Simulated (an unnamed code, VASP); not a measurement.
# CsO2: VASP beside the unnamed code

One calculation is typed for both programs; each brings its own data sets and cutoff. How far apart do they land?

Main program and level: unnamed code; plane waves, with VASP 6.6.1 beside it; single point at PBEsol.

## Step 1: Set-up

The structure is tetragonal, space group I4/mmm (No. 139). The conventional cell has a = 4.477 Å, b = 4.477 Å, c = 7.350 Å, α = 90.00°, β = 90.00°, γ = 90.00°. Cs has 10 O at 3.08 to 3.22 Å nearest. Nearest to O lie 1 O at 1.19 Å and 5 Cs at 3.08 to 3.22 Å. Farther neighbours and most contacts between anions are not listed.

Coordinates:

```cif
data_structure
_symmetry_space_group_name_H-M 'I4/mmm'
_symmetry_Int_Tables_number 139
_cell_length_a 4.4770
_cell_length_b 4.4770
_cell_length_c 7.3500
_cell_angle_alpha 90.000
_cell_angle_beta 90.000
_cell_angle_gamma 90.000
_cell_volume 147.32
loop_
_atom_site_label
_atom_site_type_symbol
_atom_site_symmetry_multiplicity
_atom_site_Wyckoff_symbol
_atom_site_fract_x
_atom_site_fract_y
_atom_site_fract_z
_atom_site_occupancy
Cs1 Cs 2 a 0.00000 0.00000 0.00000 1
O1 O 4 e 0.50000 0.50000 0.08110 1
```

## Step 2: VASP: single point, PBEsol

With cell and atoms fixed, the geometry can't cause a difference; cores, projectors, grids and the points listed under the comparison can.

Lines of VASP's logs that name or quote its potential files are left out.

Input file INCAR:

```
SYSTEM = CsO2
PREC = Accurate
ENCUT = 520
EDIFF = 1E-05
NELM = 100
ISMEAR = 0
SIGMA = 0.05
LREAL = .FALSE.
ALGO = Normal
GGA = PS
NBANDS = 16
LORBIT = 11
LWAVE = .FALSE.
LCHARG = .FALSE.
KPAR = 4
```

Input file POSCAR:

```
CsO2
1.0
   -2.2385000000      2.2385000000      3.6750000000
    2.2385000000     -2.2385000000      3.6750000000
    2.2385000000      2.2385000000     -3.6750000000
Cs O
1 2
Direct
    0.0000000000      0.0000000000      0.0000000000
    0.5811000000      0.5811000000      0.0000000000
    0.4189000000      0.4189000000      0.0000000000
```

Input file KPOINTS:

```
Automatic mesh
0
Gamma
8 8 8
0 0 0
```

The projector-augmented-wave data sets are Cs_sv and O (PBE family, release 64).

On the command line:

```console
$ mpirun -np 4 vasp_std
```

Numbers of over 12 decimals in the logs are rounded to 6 here.

The program printed:

```text
[banner, memory and clock lines left out]
running    4 mpi-ranks, on    1 nodes
 distrk:  each k-point on    1 cores,    4 groups
 distr:  one band on    1 cores,    1 groups

 POSCAR found type information on POSCAR CsO
 POSCAR found :  2 types and       3 ions
|                                                                             |
|               ----> ADVICE to this user running VASP <----                  |
|                                                                             |
|     You enforced a specific xc type in the INCAR file but a different       |
|     [... a line on the potential file left out ...]
|     I HOPE YOU KNOW WHAT YOU ARE DOING!                                     |
|                                                                             |

 LDA part: xc-table for (Slater+PW92), standard interpolation
 POSCAR, INCAR and KPOINTS ok, starting setup
 FFT: planning ... GRIDC
 FFT: planning ... GRID_SOFT
 FFT: planning ... GRID
 WAVECAR not read
 entering main loop
       N       E                     dE             d eps       ncg     rms          rms(c)
DAV:   1     0.130584669217E+03    0.13058E+03   -0.10143E+04  1888   0.113E+03
DAV:   2    -0.574430370466E+01   -0.13633E+03   -0.13324E+03  2512   0.236E+02
DAV:   3    -0.142818520968E+02   -0.85375E+01   -0.84875E+01  2176   0.656E+01
DAV:   4    -0.143500275259E+02   -0.68175E-01   -0.67834E-01  2560   0.634E+00
DAV:   5    -0.143506243561E+02   -0.59683E-03   -0.59680E-03  2216   0.579E-01    0.680E+00
DAV:   6    -0.132447673867E+02    0.11059E+01   -0.31738E+00  2312   0.128E+01    0.264E+00
DAV:   7    -0.131587746980E+02    0.85993E-01   -0.30739E-01  2216   0.448E+00    0.131E+00
DAV:   8    -0.131514850206E+02    0.72897E-02   -0.83483E-02  2384   0.230E+00    0.252E-01
DAV:   9    -0.131537001786E+02   -0.22152E-02   -0.24304E-02  2648   0.103E+00    0.221E-01
DAV:  10    -0.131530973735E+02    0.60281E-03   -0.10063E-02  2216   0.646E-01    0.631E-02
DAV:  11    -0.131530860293E+02    0.11344E-04   -0.63061E-04  2256   0.176E-01    0.241E-02
DAV:  12    -0.131530907963E+02   -0.47670E-05   -0.56835E-05  2584   0.556E-02
   1 F= -.13153091E+02 E0= -.13146385E+02  d E =-.134116E-01
```

Parts of OUTCAR (step 2):

```text
ion  position               nearest neighbor table
   1  0.000  0.000  0.000-
   2  0.581  0.581  0.000-   3 1.19
   3  0.419  0.419  0.000-   2 1.19

  LATTYP: Found a body centered tetragonal cell.
 ALAT       =     4.4770000000
 C/A-ratio  =     1.6417243690

 Subroutine GETGRP returns: Found 16 space group operations
 (whereof 16 operations were pure point group operations)

The static configuration has the point symmetry D_4h.

 Found     59 irreducible k-points:

   k-points           NKPTS =     59   k-points in BZ     NKDIM =     59   number of bands    NBANDS=     16

   dimension x,y,z NGX =    36 NGY =   36 NGZ =   36
   dimension x,y,z NGXF=    72 NGYF=   72 NGZF=   72

   ENCUT  =  520.0 eV  38.22 Ry    6.18 a.u.   9.02  9.02  9.02*2*pi/ulx,y,z

   NELECT =      21.0000    total number of electrons

 k-points in reciprocal lattice and weights: Automatic mesh
   0.00000000  0.00000000  0.00000000       0.002
   0.12500000  0.00000000  0.00000000       0.016
   0.25000000  0.00000000  0.00000000       0.016
   0.37500000  0.00000000 -0.00000000       0.016
   0.50000000  0.00000000  0.00000000       0.008
   0.12500000  0.12500000  0.00000000       0.016
   0.25000000  0.12500000 -0.00000000       0.031
   0.37500000  0.12500000  0.00000000       0.031
   0.50000000  0.12500000  0.00000000       0.031
[...]
-0.37500000 -0.37500000  0.37500000       0.004
   0.50000000  0.50000000  0.50000000       0.002

 average (electrostatic) potential at core
       1 -49.7214       2 -76.0893       3 -76.0893

 E-fermi :   1.3533

 k-point     1 :       0.0000    0.0000    0.0000
  band No.  band energies     occupation
    ...
      7      -6.4121      2.00000
      8      -5.4604      2.00000
      9      -5.4604      2.00000
     10       0.9959      2.00000
     11       0.9959      2.00000
     12       4.1175      0.00000
     13       5.4755      0.00000
     14       7.1382      0.00000
     15       7.6397      0.00000
     16       7.6397      0.00000

 k-point     2 :       0.1250    0.0000    0.0000
  band No.  band energies     occupation
    ...
      7      -6.1946      2.00000
      8      -5.5318      2.00000
      9      -5.5315      2.00000
     10       1.0232      2.00000
     11       1.0444      2.00000
     12       4.3473      0.00000
     13       5.6102      0.00000
     14       7.0603      0.00000
     15       7.3929      0.00000
     16       7.6534      0.00000

 k-point     3 :       0.2500    0.0000    0.0000
  band No.  band energies     occupation
    ...
      7      -5.9570      2.00000
      8      -5.7171      2.00000
      9      -5.6459      2.00000
     10       1.1039      2.00000
     11       1.1643      2.00000
     12       4.7434      0.00000
     13       6.0645      0.00000
     14       6.6717      0.00000
     15       7.6341      0.00000
     16       7.6668      0.00000

  Total       -0.7907123     -0.7907123     10.7405973      0.0000000      0.0000000      0.0000000
  in kB      -17.1987762    -17.1987762    233.6186351      0.0000000      0.0000000      0.0000000
  external PRESSURE =      66.4070275 kB  Pullay stress =       0.0000000 kB

  energy-cutoff  :      520.00
  volume of cell :       73.66
      direct lattice vectors                 reciprocal lattice vectors
    -2.238500000  2.238500000  3.675000000     0.000000000  0.223363860  0.136054422
     2.238500000 -2.238500000  3.675000000     0.223363860  0.000000000  0.136054422
     2.238500000  2.238500000 -3.675000000     0.223363860  0.223363860  0.000000000

 POSITION                                       TOTAL-FORCE (eV/Angst)
 -----------------------------------------------------------------------------------
      0.00000      0.00000      0.00000         0.000000      0.000000      0.000000
      0.00000      0.00000      4.27108        -0.000000     -0.000000     10.181453
      0.00000      0.00000      3.07892         0.000000      0.000000    -10.181453
 -----------------------------------------------------------------------------------
    total drift:                                0.000000      0.000000     -0.000000

  FREE ENERGIE OF THE ION-ELECTRON SYSTEM (eV)
  ---------------------------------------------------
  free  energy   TOTEN  =       -13.1530907963 eV

  energy  without entropy=      -13.1396792086  energy(sigma->0) =      -13.14638500

 total charge
# of ion       s       p       d       tot
------------------------------------------
    1        1.838   4.697   0.037   6.572
    2        1.584   3.471   0.000   5.056
    3        1.584   3.471   0.000   5.056
--------------------------------------------------
tot          5.006  11.640   0.037  16.683

[... 3 further parts left out ...]
```

The run has no spin, yet a partly filled p shell of the light anion may carry a moment.

## Step 3: unnamed code: single point, PBEsol

The unnamed code runs on its default PAW (the set named soft_2) files.

The same cell, functional, mesh and smearing now go to the unnamed code, which takes its cutoff from its data sets.

Input file input.yaml:

```yaml
crystal:
  lattice:
    - [-2.2385, 2.2385, 3.675]
    - [2.2385, -2.2385, 3.675]
    - [2.2385, 2.2385, -3.675]
  atoms:
    - { symbol: Cs, position: [0.0, 0.0, 0.0] }
    - { symbol: O, position: [0.5811, 0.5811, 0.0] }
    - { symbol: O, position: [0.4189, 0.4189, 0.0] }
hamiltonian:
  xc: pbesol
  pseudopotentials: { kind: paw }
kpoints:
  mp_grid: { grid: [8, 8, 8] }
scf:
  occupations: { method: gaussian, width: 0.05 }
  n_extra_bands: 4
output:
  forces: true
  stress: true
  eigenvalues: true
```

On the command line:

```console
$ dft run input.yaml --threads 2 --pin off --max-ram 4608MiB --backend cpu --events-out ev --progress --plain --runs-dir out
```

The program printed:

```text
scf.n_extra_bands = 4 over 11 filled bands (N_el = 21.0): the run solves 15 bands
Engine: dft, aarch64-unknown-linux-gnu
Pseudopotentials: kind: paw
Pseudopotential: Cs, paw, valence charge 9, recommended cutoff 420 eV (normal), Cs.paw
Pseudopotential: O, paw, valence charge 6, recommended cutoff 420 eV (normal), O.paw
Functional definition: PBEsol
  exchange = pbesol_x
  correlation = pbesol_c
Crystal: 3 atoms, lattice volume = 73.660 Å³
Basis set: ecut = 420 eV, 1461 PW (Γ), exchange–correlation on 72×72×72 points (8 copies of the dense FFT grid, shifted against one another)
Bands: 15, of which v1, the nominal top of the filled ones, is band 11 counted from 1 (10 counted from 0)
Symmetry: 16 space group operations
Space group: I4/mmm (ITA 139), of the structure as read, at distance tolerance 4.2e-5 Å
k-points: 59 of 512
Non-local potential: Cs, projectors of the file, l = 0: 3, l = 1: 2, l = 2: 2, l = 3: 2
Non-local potential: O, projectors of the file, l = 0: 2, l = 1: 2, l = 2: 1
PAW form: soft (Blöchl's): semilocal exchange-correlation on the pseudo side does not see the compensation charge
PAW frozen core: Cs, regenerated for the run's functional, and the local potential with it (the file was generated under x = pbe(κ = 0.804, μ = 0.219515), c = pbe(β = 0.066725))
PAW frozen core: O, regenerated for the run's functional, and the local potential with it (the file was generated under x = pbe(κ = 0.804, μ = 0.219515), c = pbe(β = 0.066725))
PAW one-centre angular grid: Cs, 194 points (default); XC on 64 Gauss nodes
PAW one-centre angular grid: O, 110 points (default); XC on 64 Gauss nodes
Initial density: superposition of atomic densities (neutral atoms: chi_scale 0, normalization atom), corrected by the library's trained network
Initial wavefunctions: pseudopotential atomic-orbital guess
Functional: x = pbesol(κ = 0.804, μ = 0.123457), c = pbesol(β = 0.046)
SCF iter   1: F=—  HF=-6704.385867 eV  |F-HF|=—  |Δ(HF+E_count)|=         —  Δρ=1.23e-2  dr2=1.26e-1  ethr=1.77e-3  ⟨swp⟩=6.4  Hψ=5534  notcnv=0
preconditioner: auto → LDOS  [metal: Δε(μ)=0.008 eV  Ē_g=11.784 eV  σ=0.050 eV  W_gap=0.09  n_scr=14 (ndim 8)  ℏωp=17.8 eV  f_vac=0.107  D(μ)=9.42/eV (n_scr^D=144)  β→1.0]
SCF iter   2: F=—  HF=-6704.354491 eV  |F-HF|=—  |Δ(HF+E_count)|=   3.14e-2  Δρ=5.11e-3  dr2=2.75e-2  ethr=6.01e-4  ⟨swp⟩=2.2  Hψ=1657  notcnv=0
SCF iter   3: F=—  HF=-6704.352876 eV  |F-HF|=—  |Δ(HF+E_count)|=   1.61e-3  Δρ=2.26e-3  dr2=4.33e-3  ethr=1.31e-4  ⟨swp⟩=2.4  Hψ=1341  notcnv=0
SCF iter   4: F=—  HF=-6704.352410 eV  |F-HF|=—  |Δ(HF+E_count)|=   4.66e-4  Δρ=1.48e-4  dr2=1.18e-5  ethr=2.06e-5  ⟨swp⟩=2.1  Hψ=1496  notcnv=0
SCF iter   5: F=—  HF=-6704.352427 eV  |F-HF|=—  |Δ(HF+E_count)|=   1.72e-5  Δρ=2.99e-5  dr2=7.94e-7  ethr=5.64e-8  ⟨swp⟩=2.1  Hψ=1518  notcnv=0
SCF iter   6: F=-6704.352427 eV  HF=-6704.352427 eV  |F-HF|=2.11e-8  |Δ(HF+E_count)|=   1.03e-7  Δρ=8.01e-6  dr2=4.82e-8  ethr=4.76e-10  ⟨swp⟩=7.5  Hψ=4776  notcnv=0
SCF 1 converged in 6 iterations: F = -6704.352427 eV  dr2 = 4.82e-8
  greatest PAW one-centre occupation: 0.924 electrons in one spin orbital (limit 2), on the Cs atom at site 0 (counted from 0), in its partial waves of l = 0
SCF converged after 6 iterations
Free energy (F): -6704.352427 eV
Harris-Foulkes:  -6704.352427 eV  (|F-HF|=2.11e-8)
Internal energy: -6704.339265 eV  (E = F + TS)
E sigma→0 (E₀):  -6704.345846 eV
Entropy (-TS):   -0.013163 eV (-4.388 meV/atom)
Fermi energy:    4.752084 eV
--- Per-component energies (eV) ---
  E_band       = -120.303793
  E_kinetic    = 492.613542
  E_local      = -1301.463582  (includes V_loc(G=0)·N_el)
  E_nonlocal   = 130.013885
  E_hartree    = 481.102825
  E_xc         = -316.692321
  E_vxc        = -310.710993  (∫ρ·V_xc dr)
  E_paw        = -5288.102991  (= ΣΔE_a)
  E_vpaw       = -92.975389  (= ΣTr[D̂ρ^β])
  E_aug_tail   = 0.004892  (compensation charges beyond the density's cutoff)
  E_ewald      = -902.030251
  E_core_change = 0.214736  (= ΣΔE_core)
  E_smearing   = -0.013163  (= −TS)
  E_closure    = -0.000000  (closes the sum)
  Σ components = -6704.352427   (vs F -6704.352427, Δ=0.00e0)
--- Forces (eV/Å), atoms counted from 1 ---
  atom   1  Cs     0.00000000     0.00000000     0.00000000
  atom   2  O     -0.00000000    -0.00000000     8.58547652
  atom   3  O      0.00000000     0.00000000    -8.58547652
  max |Σ_I F_I| component: 1.78e-15 eV/Å
--- Stress (GPa, compression-positive) ---
       -1.714828       0.000000       0.000000
        0.000000      -1.714828       0.000000
        0.000000       0.000000      19.331786
  P = ⅓ Tr σ = 5.3007 GPa (53.007 kbar)
--- Band table (eV; the first three rows and the last of 59) ---
  k-point 0: bands = [... 7 lower, -2.0575, -2.0575, 4.4007, 4.4007, 7.5139, 8.8875, 10.5408, 11.0369]
  k-point 1: bands = [... 7 lower, -2.3599, -2.0265, 4.3268, 4.5212, 7.9126, 9.2918, 10.4594, 10.7433]
  k-point 2: bands = [... 7 lower, -2.5440, -1.9499, 4.1522, 4.7366, 8.8049, 9.8524, 10.4125, 10.9928]
  k-point 58: bands = [... 7 lower, -1.9103, -1.9103, 4.8888, 4.8888, 7.6494, 9.2494, 10.3177, 12.0050]
```

The job ended after 4 s (2 threads of Arm Neoverse N1, shared host; peak memory 0.35 GiB; 7.4 s of CPU time).

In the SCF lines HF is the Harris–Foulkes energy and dr2 the Hartree energy of the density residual, in eV; the loop may stop once dr2 is under the threshold and the program's other checks hold. Hψ counts applications of the Hamiltonian.

The run ends at a pressure of 5.30 GPa, with forces up to 8.6 eV/Å.

## Step 4: Side by side

Known differences besides the PAW data sets themselves: the cutoff is 420 eV in the unnamed code and 520 eV in VASP; the unnamed code makes its cores anew for this functional, VASP keeps those of its PBE data sets; VASP leaves aspherical gradient terms in its spheres out (LASPH is not set), the unnamed code keeps them. Total energies have different zeros and are not compared.

The two programs side by side:

```tsv
quantity	unnamed code	VASP	difference
pressure (GPa)	5.30	6.64	-1.34
```

Forces (eV/Å; atoms numbered as in POSCAR):

```tsv
atom	unnamed code x, y, z	VASP x, y, z
Cs1	0.000, 0.000, 0.000	0.000, 0.000, 0.000
O2	0.000, 0.000, 8.585	0.000, 0.000, 10.181
O3	0.000, 0.000, -8.585	0.000, 0.000, -10.181
```

The forces differ by 752 meV/Å r.m.s., which is 15.7 % of the r.m.s. force of 4.80 eV/Å (both taken over all components). The unnamed code's pressure holds a Pulay correction of 0.39 GPa; VASP's holds none.

## Step 5: Looking for the cause

The difference is large enough to ask for its cause, so further runs change the set-up of one program at a time, as the table lists.

```tsv
run	r.m.s. force difference (% of the r.m.s. force)
as above	16
cores kept as stored, as VASP does, whose cores stay as stored	15
The unnamed code's larger PAW set (cutoff 900 eV)	13
norm-conserving potentials (cutoff 1143 eV)	17
```

Wall times of the further runs, in the table's order: the unnamed code 5.2 s, the unnamed code 18 s and the unnamed code 18 s, on 2 threads of Arm Neoverse N1, shared host.

## Step 6: Results

* r.m.s. force difference (single point, PBEsol): 16 % of the r.m.s. force
* difference in pressure (single point, PBEsol): -1.3 GPa

The r.m.s. force difference is 16 % of the r.m.s. force (single point, PBEsol), beyond the 3 % picked in this series as the mark of a large difference. Also far apart in the single point, PBEsol pair: the difference in pressure, -1.3 GPa. For single point, PBEsol: no further run halves the r.m.s. force difference; only the unnamed code's side was varied, and the unnamed code's runs with other potentials lie closer to each other than to VASP, which for this quantity points to VASP's side; this was not tested here. 1 further run on this material is not shown. How closely two codes agree says nothing of how well the functional describes the real material.

[Lines on the potential files, build, host, timing and source positions are cut from VASP's logs without a mark.]

[Logs are printed without paths, hosts, clocks, repeated set-up lines and the standing remarks that a program may print on its own settings, such as how far it seeks lower states.]

[Hosts, paths, dates, database ids (printed as entryN), source tags and the programs' standing remarks are cut or masked in the printed files.]
